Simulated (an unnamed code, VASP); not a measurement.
# HgS (Cinnabar) in two plane-wave programs, part 2 of 2

Wanted: the spread between two codes on one cell, functional and k mesh. The cell is taken from a series of runs on this material, whose earlier steps may have relaxed, scaled, displaced or heated it; both programs get it as it stands.

VASP 6.6.1 and the unnamed code.

So far: The structure; the unnamed code: relaxation of cell and atoms, PBE with D3(BJ), pair 1; VASP: relaxation of cell and atoms, PBE with D3(BJ), pair 1; Side by side.

### 5. VASP: relaxation of cell and atoms, PBE with D3(BJ), pair 2

Level of this step: PBE with D3(BJ); plane waves and PAW (Hg, S) (VASP).

The relaxed volume is the usual yardstick between codes: in a stiff, nearly cubic crystal its relative difference is about their pressure difference at one cell divided by the bulk modulus.

Contents of INCAR:

```
SYSTEM = HgS
PREC = Accurate
ENCUT = 500
EDIFF = 1E-07
NELM = 120
ISMEAR = 0
SIGMA = 0.02
LREAL = .FALSE.
ALGO = Normal
GGA = PE
IVDW = 12
NBANDS = 33
LORBIT = 11
LWAVE = .FALSE.
LCHARG = .FALSE.
ISIF = 3
IBRION = 2
NSW = 80
EDIFFG = -0.005
LASPH = .TRUE.
GGA_COMPAT = .FALSE.
NELMIN = 4
EFERMI = MIDGAP
KPAR = 2
```

Contents of POSCAR:

```
HgS
1.0
    4.1450000000      0.0000000000      0.0000000000
   -2.0725000000      3.5896750000      0.0000000000
    0.0000000000      0.0000000000      9.4960000000
Hg S
3 3
Direct
    0.7197997135      0.9999998522      0.6666666667
    0.9999997225      0.7197998431      0.3333333333
    0.2801997316      0.2801998612      1.0000000000
    0.4888997277      0.9999998522      0.1666666667
    0.9999997225      0.4888998573      0.8333333333
    0.5110997174      0.5110998470      0.5000000000
```

Contents of KPOINTS:

```
Automatic mesh
0
Gamma
9 9 4
0 0 0
```

Potentials, in the order of the species: Hg and S (PBE family, release 64).

Run with:

```console
$ mpirun -np 2 vasp_std
```

Numbers of over 12 decimals in the logs are rounded to 6 here.

Log:

```text
[... set-up lines as in an earlier step ...]
 entering main loop
       N       E                     dE             d eps       ncg     rms          rms(c)
DAV:   1     0.394895194915E+03    0.39490E+03   -0.25470E+04  2838   0.146E+03
DAV:   2     0.933042914741E+01   -0.38556E+03   -0.37526E+03  3106   0.354E+02
DAV:   3    -0.148367153041E+02   -0.24167E+02   -0.24015E+02  3471   0.858E+01
DAV:   4    -0.151687822345E+02   -0.33207E+00   -0.33138E+00  3188   0.103E+01
[...]
DAV:  14    -0.134615033824E+02    0.26398E-05   -0.13420E-05  3467   0.329E-02    0.603E-03
DAV:  15    -0.134615037440E+02   -0.36155E-06   -0.16910E-06  3284   0.675E-03    0.198E-03
DAV:  16    -0.134615036953E+02    0.48656E-07   -0.23318E-08  1515   0.129E-03
   1 F= -.15545501E+02 E0= -.15545501E+02  d E =-.155455E+02
[... from here on, the cycles between the ionic steps are left out ...]
   2 F= -.15567796E+02 E0= -.15567796E+02  d E =-.222954E-01
   3 F= -.15580902E+02 E0= -.15580902E+02  d E =-.354014E-01
  10 F= -.15584192E+02 E0= -.15584192E+02  d E =-.339711E-03
  11 F= -.15584314E+02 E0= -.15584314E+02  d E =-.122346E-03
  12 F= -.15584659E+02 E0= -.15584659E+02  d E =-.467448E-03
  13 F= -.15585247E+02 E0= -.15585247E+02  d E =-.105477E-02
  14 F= -.15586012E+02 E0= -.15586012E+02  d E =-.182027E-02
  15 F= -.15585926E+02 E0= -.15585926E+02  d E =-.173379E-02
  16 F= -.15586238E+02 E0= -.15586238E+02  d E =-.204579E-02
  17 F= -.15586282E+02 E0= -.15586282E+02  d E =-.448382E-04
  18 F= -.15586282E+02 E0= -.15586282E+02  d E =-.449110E-04
  19 F= -.15586323E+02 E0= -.15586323E+02  d E =-.410157E-04
 trial-energy change:   -0.000041  1 .order   -0.000040   -0.000053   -0.000027
 step:   2.0853(harm=  2.4554)  dis= 0.00040  next Energy=   -15.586333 (dE=-0.508E-04)
 reached required accuracy - stopping structural energy minimisation
```

OUTCAR, selected parts (step 5):

```text
 Edisp (eV)   -2.06527

 Edisp (eV)   -2.06394

  Total       0.02380     0.02380    -0.00478     0.00000     0.00000     0.00000
  in kB       0.26727     0.26727    -0.05370     0.00000     0.00000     0.00000
  external pressure =        0.16 kB  Pullay stress =        0.00 kB

 POSITION                                       TOTAL-FORCE (eV/Angst)
 -----------------------------------------------------------------------------------
      0.87483      3.60282      6.34464        -0.002818     -0.000000     -0.000000
      2.68272      2.55903      3.17232         0.001409     -0.002441      0.000000
      0.60263      1.04378      0.00000         0.001409      0.002441     -0.000000
      0.00617      3.60282      1.58616         0.001175      0.000000      0.000000
      3.11705      1.80675      7.93080        -0.000588      0.001018     -0.000000
      1.03696      1.79607      4.75848        -0.000588     -0.001018     -0.000000
 -----------------------------------------------------------------------------------
    total drift:                                0.002297      0.001448     -0.000000

  FREE ENERGIE OF THE ION-ELECTRON SYSTEM (eV)
  ---------------------------------------------------
  free  energy   TOTEN  =       -15.5863234676 eV

  energy  without entropy=      -15.5863234676  energy(sigma->0) =      -15.58632347

[... 2 parts as in an earlier step ...]

[... 2 further parts left out ...]
[key lines of the parts left out:]
E-fermi :   2.8446
```

### 6. The unnamed code: relaxation of cell and atoms, PBE with D3(BJ), pair 2

The same cell, functional, mesh and smearing now go to the unnamed code, which takes its cutoff from its data sets.

The cell is taken from a series of runs on this material, whose earlier steps may have relaxed, scaled, displaced or heated it; both programs get it as it stands.

Contents of input.yaml:

```yaml
crystal:
  lattice:
    - [4.145, 0.0, 0.0]
    - [-2.0725, 3.5896752987, 0.0]
    - [0.0, 0.0, 9.496]
  atoms:
    - { symbol: Hg, position: [0.7198, 0.0, 0.6666666667] }
    - { symbol: Hg, position: [0.0, 0.7198, 0.3333333333] }
    - { symbol: Hg, position: [0.2802, 0.2802, 0.0] }
    - { symbol: S, position: [0.4889, 0.0, 0.1666666667] }
    - { symbol: S, position: [0.0, 0.4889, 0.8333333333] }
    - { symbol: S, position: [0.5111, 0.5111, 0.5] }
kpoints:
  mp_grid: { grid: [9, 9, 4] }
hamiltonian:
  xc: pbe
  dispersion: d3bj
  pseudopotentials: { kind: paw, paw: { folder: soft_1 } }
scf:
  occupations: { method: gaussian, width: 0.02 }
output:
  forces: true
  stress: true
  eigenvalues: true
relax:
  adjacent_minimum: "off"
  f_tol: 0.005
  max_steps: 80
  cell: { stress_tol: 0.05 }
```

Run with:

```console
$ dft run input.yaml --threads 4 --pin off --max-ram 15360MiB --backend cpu --events-out ev --progress --plain --runs-dir out
```

Log:

```text
[...]
Crystal: 6 atoms, lattice volume = 141.293 Å³
Basis set: ecut = 420 eV, 2683 PW (Γ), exchange–correlation on 60×60×128 points (8 copies of the dense FFT grid, shifted against one another)
Bands: 47, of which v1, the nominal top of the filled ones, is band 39 counted from 1 (38 counted from 0)
Symmetry: 6 space group operations
[...]
k-points: 43 of 324 (time reversal used)
[...]
- [1.9175757853565875e-18, 0, 9.505068]
  atoms:
    - { symbol: Hg, position: [0.714044, 2.617623613931949e-19, 0.666667] }
    - { symbol: Hg, position: [-5.566466808472277e-17, 0.714044, 0.333333] }
    - { symbol: Hg, position: [0.285956, 0.285956, 0] }
    - { symbol: S, position: [0.498333, 2.61762361393197e-19, 0.166667] }
    - { symbol: S, position: [-3.8379213366236794e-19, 0.498333, 0.833333] }
    - { symbol: S, position: [0.501667, 0.501667, 0.5] }
[key lines of the parts left out:]
SCF converged after 5 iterations
Free energy (F): -44155.732966 eV
Fermi energy:    9.386693 eV
P = ⅓ Tr σ = -0.0126 GPa (-0.126 kbar)
```

The job ended after 19 s (4 threads of Intel Xeon Platinum 8488C (Sapphire Rapids), shared host; peak memory 0.71 GiB).

### 7. Differences

What differs besides the data sets and the points named for the pairs above, as far as they apply: the data sets hold 78 valence electrons in the unnamed code (on its PAW soft_1 files) and 54 in VASP. Total energies have different zeros and are not compared.

Both answers:

| quantity | unnamed code | VASP | difference |
| --- | --- | --- | --- |
| volume (Å³) | 142.70 | 142.64 | +0.04 % |
| edge a after relaxation, in the typed setting (Å) | 4.164 | 4.160 | +0.08 % |
| edge c after relaxation, in the typed setting (Å) | 9.505 | 9.517 | -0.13 % |

### 8. Summary of results

```
difference in edge c after relaxation, in the typed setting (relaxation of cell and atoms, PBE with D3(BJ), pair 1) : -0.11 %
difference in edge c after relaxation, in the typed setting (relaxation of cell and atoms, PBE with D3(BJ), pair 2) : -0.13 %
```

In words: The difference in edge c after relaxation, in the typed setting is -0.13 % (relaxation of cell and atoms, PBE with D3(BJ), pair 2), within the 1.2 % picked in this series as the mark of a large difference, as far as the stopping tolerances let one tell. The data sets hold unlike numbers of valence electrons (78 in the unnamed code and 54 in VASP), so part of the differences may come from the potentials. How closely two codes agree says nothing of how well the functional describes the real material.

[Lines on the potential files, build, host, timing and source positions are cut from VASP's logs without a mark.]

[Logs are printed without paths, hosts, clocks, repeated set-up lines and the standing remarks that a program may print on its own settings, such as how far it seeks lower states.]

[Hosts, paths, dates, database ids (printed as entryN), source tags and the programs' standing remarks are cut or masked in the printed files.]

[VASP runs that did not converge can be left out without a line of their own.]
